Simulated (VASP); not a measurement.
# La4TiAl15Cu5 (a cell with a defect) in VASP: single point with PBEsol

Aim: the single point of La4TiAl15Cu5 (a cell with a defect) with PBEsol.

Everything below comes from runs of VASP 6.6.1. Logs are shortened: lines on timing, memory, paths and dates and some standing lists are left out, and cuts for length are marked.

**1. The cell of the first run**

The cell holds a defect, 25 atoms: a = 8.563 Å, b = 8.563 Å, c = 8.563 Å, α = 103.76°, β = 112.40°, γ = 112.40°.

**2. Single point, PBEsol**

INCAR reads:

```
SYSTEM = La4TiAl15Cu5
PREC = Accurate
ENCUT = 520
EDIFF = 1E-7
ISMEAR = 0
SIGMA = 0.05
LREAL = Auto
LASPH = .TRUE.
NELM = 60
ALGO = Normal
ISIF = 2
LWAVE = .FALSE.
LCHARG = .FALSE.
GGA = PS
NBANDS = 96
```

KPOINTS reads:

```
Automatic mesh
0
G
  3 3 3
  0 0 0
```

POSCAR reads:

```
La4TiAl15Cu5
1.0
   -6.3905872404     -2.1301957468      5.2860212231
   -2.1301957468      6.3905872404     -5.2860212231
    2.1301957468     -6.3905872404     -5.2860212231
Al Cu Ti La
15 5 1 4
Direct
    0.4000936180      0.1948017095      0.3948414509
    0.0160105917      0.5927891248      0.6013387162
    0.2086324847      0.4013654109      0.9854696755
    0.7842309803      0.7854648168      0.1769557764
    0.5915453607      0.9768854906      0.7927758010
    0.4978228132      0.7553525570      0.2519889745
    0.0982364467      0.1523236845      0.4519067213
    0.3023678413      0.9543086607      0.8576325180
    0.9000519475      0.3494419148      0.0494210851
    0.7019705881      0.5537420038      0.6542152661
    0.6967016348      0.0519847373      0.1542620569
    0.3005107223      0.4541595809      0.3523435159
    0.4996213263      0.2518596599      0.7537630295
    0.1034166267      0.6576288547      0.9553328926
    0.9000946843      0.8494289735      0.5494587583
    0.4000644930      0.9701196051      0.1701270770
    0.0002998339      0.3652804995      0.3640727299
    0.1988403261      0.1640953001      0.7638808537
    0.7998146373      0.5638597986      0.9650721529
    0.6012842715      0.7650219785      0.5652878193
    0.4000845574      0.6476252497      0.8475307062
    0.0011142966      0.0091300564      0.0055179590
    0.1964702535      0.8054729083      0.4044385729
    0.7990514578      0.2044520108      0.6080932031
    0.6036931759      0.4081063316      0.2091695408
```

Potentials or basis: VASP PAW PBE potentials, release 64 (Al, Cu, Ti_sv, La).

On the command line:

```console
> cat potpaw_PBE.64/Al/POTCAR potpaw_PBE.64/Cu/POTCAR potpaw_PBE.64/Ti_sv/POTCAR potpaw_PBE.64/La/POTCAR > POTCAR
> mpirun -np 1 vasp_std > vasp.out
```

OUTCAR:

```text
SYSTEM = La4TiAl15Cu5
   PREC = Accurate
   ENCUT = 520
   EDIFF = 1E-7
   ISMEAR = 0
   LREAL = Auto
   LASPH = .TRUE.
   NELM = 60
   ISIF = 2
   GGA = PS

 ion  position               nearest neighbor table
   1  0.400  0.195  0.395-  16 2.38   7 2.72  13 2.72  12 2.72  10 2.72  23 3.16  25 3.16  24 3.16
                            22 3.16
   2  0.016  0.593  0.601-  17 2.38  14 2.69   8 2.70  15 2.79  10 2.80  21 2.92  23 3.14  24 3.16
                            25 3.23
   3  0.209  0.401  0.985-  18 2.38   6 2.69  14 2.70   9 2.79  12 2.80  21 2.92  24 3.14  25 3.16
                            22 3.23
   4  0.784  0.785  0.177-  19 2.38  11 2.69   6 2.70  15 2.79   7 2.80  21 2.92  25 3.14  22 3.16
                            23 3.23
   5  0.592  0.977  0.793-  20 2.38   8 2.69  11 2.70   9 2.79  13 2.80  21 2.92  22 3.14  23 3.16
                            24 3.23
   6  0.498  0.755  0.252-  16 2.43  20 2.45   3 2.69   4 2.70  11 2.98  14 2.98  12 3.01  15 3.04
                            21 3.04  25 3.40  24 3.41  23 3.42
   7  0.098  0.152  0.452-  17 2.44  18 2.44   1 2.72   4 2.80  15 3.01  11 3.01  12 3.03  13 3.03
                            23 3.36  22 3.37  24 3.43
   8  0.302  0.954  0.858-  16 2.43  18 2.45   5 2.69   2 2.70  11 2.98  14 2.98  13 3.01  15 3.04
                            21 3.04  23 3.40  22 3.41  25 3.42
   9  0.900  0.349  0.049-  19 2.45  17 2.45   5 2.79   3 2.79  13 3.01  12 3.01  14 3.04  11 3.04
[... 20 lines left out ...]
  22  0.001  0.009  0.006-   5 3.14   1 3.16   4 3.16   3 3.23   9 3.32  12 3.36   7 3.37  11 3.40
                             8 3.41  14 3.42  10 3.43  15 3.44
  23  0.196  0.805  0.404-   2 3.14   1 3.16   5 3.16   4 3.23  15 3.32   7 3.36  13 3.37   8 3.40
                            14 3.41   6 3.42  12 3.43   9 3.44
  24  0.799  0.204  0.608-   3 3.14   1 3.16   2 3.16   5 3.23   9 3.32  13 3.36  10 3.37  14 3.40
                             6 3.41  11 3.42   7 3.43  15 3.44
  25  0.604  0.408  0.209-   4 3.14   1 3.16   3 3.16   2 3.23  15 3.32  10 3.36  12 3.37   6 3.40
                            11 3.41   8 3.42  13 3.43   9 3.44

  LATTYP: Found a body centered tetragonal cell.
 ALAT       =     9.5265249905
 C/A-ratio  =     1.1097480411

  Lattice vectors:

 A1 = (   2.1301957468,  -6.3905872404,   5.2860212231)
 A2 = (  -2.1301957468,   6.3905872404,   5.2860212231)
 A3 = (  -6.3905872404,  -2.1301957468,  -5.2860212231)

Analysis of symmetry for initial positions (statically):
=====================================================================
 Subroutine PRICEL returns:
 Original cell was already a primitive cell.

 Routine SETGRP: Setting up the symmetry group for a
 body centered tetragonal supercell.

 Subroutine GETGRP returns: Found  1 space group operations
 (whereof  1 operations were pure point group operations)
 out of a pool of 16 trial point group operations.

[... 161 lines left out ...]
   NUPDOWN=      -1.0000    fix difference up-down
   EMIN   =  10.00;   EMAX   =-10.00  energy-range for DOS
   EFERMI =   0.00;   METHOD = LEGACY
   ISMEAR =     0;   SIGMA  =   0.05  broadening in eV -4-tet -1-fermi 0-gaus
   EFERMI_NEDOS =   21; number of points for ismear=-14 and -15
   IALGO  =     38    algorithm
   IMIX   =      4    mixing-type and parameters
     AMIX     =   0.40;   BMIX     =  1.00
     AMIX_MAG =   1.60;   BMIX_MAG =  1.00
  volume/ion in A,a.u.               =      19.19       129.50
  Fermi-wavevector in a.u.,A,eV,Ry     =   1.125772  2.127400 17.243511  1.267362
  Thomas-Fermi vector in A             =   2.262451
   LORBIT       =      0    0 simple, 1 ext, 2 COOP (PROOUT), +10 PAW based schemes
   GGA     = PS    functional components
   LHFCALC =     F    Hartree Fock is set to
   AEXX    =    0.0000 exact exchange contribution
   IVDW    =     0    specifies the selected vdW correction
   LEPSILON=     F    determine dielectric tensor
   LRPA    =     F    only Hartree local field effects (RPA)
 non-spin polarized calculation
 Gauss-broadening in eV      SIGMA  =   0.05
  energy-cutoff  :      520.00
  volume of cell :      479.73
 maximum number of plane-waves:     12960
   NGX = 31   NGY = 31   NGZ = 31

 number of electron     156.0000006 magnetization

 Free energy of the ion-electron system (eV)
  ---------------------------------------------------
  ext. energy  EPLUGINS =         0.00000000
  ---------------------------------------------------
  free energy    TOTEN  =      -121.77865202 eV

  energy without entropy =     -121.76430152  energy(sigma->0) =     -121.77147677

 E-fermi :   7.4244     XC(G=0): -10.3875

 val. band max:        7.3278536633   @ k =  -0.0000  -0.3333  -0.3333
 cond. band min:       7.4311738438   @ k =  -0.3333   0.3333  -0.0000
 fundamental gap:      0.1033201805
 Fermi energy:         7.4244329074

 k-point     1 :       0.0000    0.0000    0.0000
  band No.  band energies     occupation
      1     -49.9172      2.00000
      2     -26.3865      2.00000
      3     -26.1955      2.00000
      4     -26.1955      2.00000
      5     -24.9190      2.00000
      6     -24.9029      2.00000
[... 1291 lines left out ...]
     89       8.9341      0.00000
     90       9.1145      0.00000
 [bands above 90 left out]

------------------------ aborting loop because EDIFF is reached ----------------------------------------

  FORCE on cell =-STRESS in cart. coord.  units (eV):
  Direction    XX          YY          ZZ          XY          YZ          ZX
  --------------------------------------------------------------------------------------
  -------------------------------------------------------------------------------------
  Total       -7.9125116     -7.9205124     -5.7950743     -0.0086948     -0.0121203     -0.0018385
  in kB      -26.4257316    -26.4524521    -19.3540414     -0.0290383     -0.0404786     -0.0061402
  external PRESSURE =     -24.0774084 kB  Pullay stress =       0.0000000 kB

 VOLUME and BASIS-vectors are now :
 -----------------------------------------------------------------------------
  energy-cutoff  :      520.00
  volume of cell :      479.73
      direct lattice vectors                 reciprocal lattice vectors
    -6.390587240 -2.130195747  5.286021223    -0.140832128 -0.046944043  0.000000000
    -2.130195747  6.390587240 -5.286021223    -0.093888085  0.046944043 -0.094589102
     2.130195747 -6.390587240 -5.286021223    -0.046944043 -0.093888085 -0.094589102

 POSITION                                       TOTAL-FORCE (eV/Angst)
 -----------------------------------------------------------------------------------
     -2.13071     -2.13065     -1.00196        -0.000188      0.001369     -0.008149
     -0.08410     -0.08874     -6.22755        -0.000047      0.000245     -0.013314
     -0.08903     -4.17720     -6.22800         0.000367     -0.000536     -0.012843
     -6.30794      2.21816     -0.94191         0.000785      0.000562     -0.011639
     -4.17251     -0.08354     -6.22755         0.000367      0.001705     -0.012066
     -4.25364      2.15633     -2.69333        -0.000277      0.000367      0.010707
[... 17 lines left out ...]
     -4.24657     -4.28164     -0.07133         0.003113      0.001775     -0.004149
     -4.28173     -0.01466     -0.07180         0.000768     -0.003454     -0.002421
 -----------------------------------------------------------------------------------
    total drift:                                0.005184      0.000195     -0.000934

  FREE ENERGIE OF THE ION-ELECTRON SYSTEM (eV)
  ---------------------------------------------------
  free  energy   TOTEN  =      -121.7786520170 eV

  energy  without entropy=     -121.7643015181  energy(sigma->0) =     -121.77147677
```

OSZICAR:

```text
N       E                     dE             d eps       ncg     rms          rms(c)
DAV:   1     0.151992499313E+04    0.15199E+04   -0.55777E+04  2688   0.201E+03
DAV:   2     0.278724350023E+03   -0.12412E+04   -0.11861E+04  3248   0.448E+02
[... 15 lines left out ...]
DAV:  18    -0.121778644588E+03   -0.21391E-04   -0.38521E-04  4608   0.216E-01    0.393E-02
DAV:  19    -0.121778648236E+03   -0.36479E-05   -0.15033E-04  4248   0.114E-01    0.223E-02
DAV:  20    -0.121778656843E+03   -0.86078E-05   -0.72959E-05  5168   0.544E-02    0.187E-02
DAV:  21    -0.121778653273E+03    0.35708E-05   -0.22691E-05  4960   0.460E-02    0.104E-02
DAV:  22    -0.121778652135E+03    0.11381E-05   -0.67771E-06  4432   0.287E-02    0.498E-03
DAV:  23    -0.121778651999E+03    0.13604E-06   -0.31876E-06  4376   0.160E-02    0.167E-03
DAV:  24    -0.121778652017E+03   -0.18385E-07   -0.84602E-07  2936   0.713E-03
   1 F= -.12177865E+03 E0= -.12177148E+03  d E =-.143505E-01
```

stdout:

```text
POSCAR found type information on POSCAR AlCuTiLa
 POSCAR found :  4 types and      25 ions
 scaLAPACK will be used
 -----------------------------------------------------------------------------
|                                                                             |
|                                                                             |
|     You enforced a specific xc type in the INCAR file but a different       |
|     I HOPE YOU KNOW WHAT YOU ARE DOING!                                     |
|                                                                             |
 -----------------------------------------------------------------------------

 LDA part: xc-table for (Slater+PW92), standard interpolation
 POSCAR, INCAR and KPOINTS ok, starting setup
 FFT: planning ... GRIDC
 FFT: planning ... GRID_SOFT
 FFT: planning ... GRID
 WAVECAR not read
 entering main loop
```

Run time: 25 min. Hardware: 1 thread of AMD EPYC 9R45 (Zen 5), shared host; peak memory 0.82 GiB.

What came out:

```yaml
Free_energy: -121.7787 eV
Pressure: -2.4 GPa
Largest_force: 0.020 eV/Å
Band_gap_on_the_k_mesh: zero (bands 78 and 79 overlap by 0.62 eV)
```

Forces on the atoms (eV/Å):
```
Al   0.000  0.001 -0.008
Al   0.000  0.000 -0.013
Al   0.000 -0.001 -0.013
Al   0.001  0.001 -0.012
Al   0.000  0.002 -0.012
Al   0.000  0.000  0.011
Al   0.001 -0.001  0.011
Al   0.001 -0.002  0.012
Al   0.000  0.001  0.015
Al  -0.001  0.000  0.011
Al   0.000  0.002  0.014
Al  -0.002  0.001  0.009
Al  -0.002  0.002  0.015
Al   0.000 -0.002  0.013
Al   0.000  0.001  0.014
Cu  -0.001  0.000 -0.020
Cu   0.000  0.002 -0.012
Cu   0.001  0.001 -0.011
Cu  -0.001 -0.002 -0.011
Cu  -0.002  0.000 -0.013
Ti   0.005 -0.006  0.015
La  -0.004 -0.002 -0.004
La  -0.002  0.003 -0.005
La   0.003  0.002 -0.004
La   0.001 -0.003 -0.002
```

Levels at points of the mesh, in eV from the Fermi level:
```
           k point  band 75  band 76  band 77  band 78  band 79  band 80  band 81  band 82
(0.00, 0.00, 0.00)    -0.95    -0.68    -0.61    -0.61    -0.61     0.64     0.69     0.71
```

Caveat: the PAW data sets were made with another functional, which shifts forces and pressure a little; spin-orbit coupling is left out, which moves the levels of the heavy elements.

The gap in the log of VASP goes by the Fermi energy; the results here count the filled bands.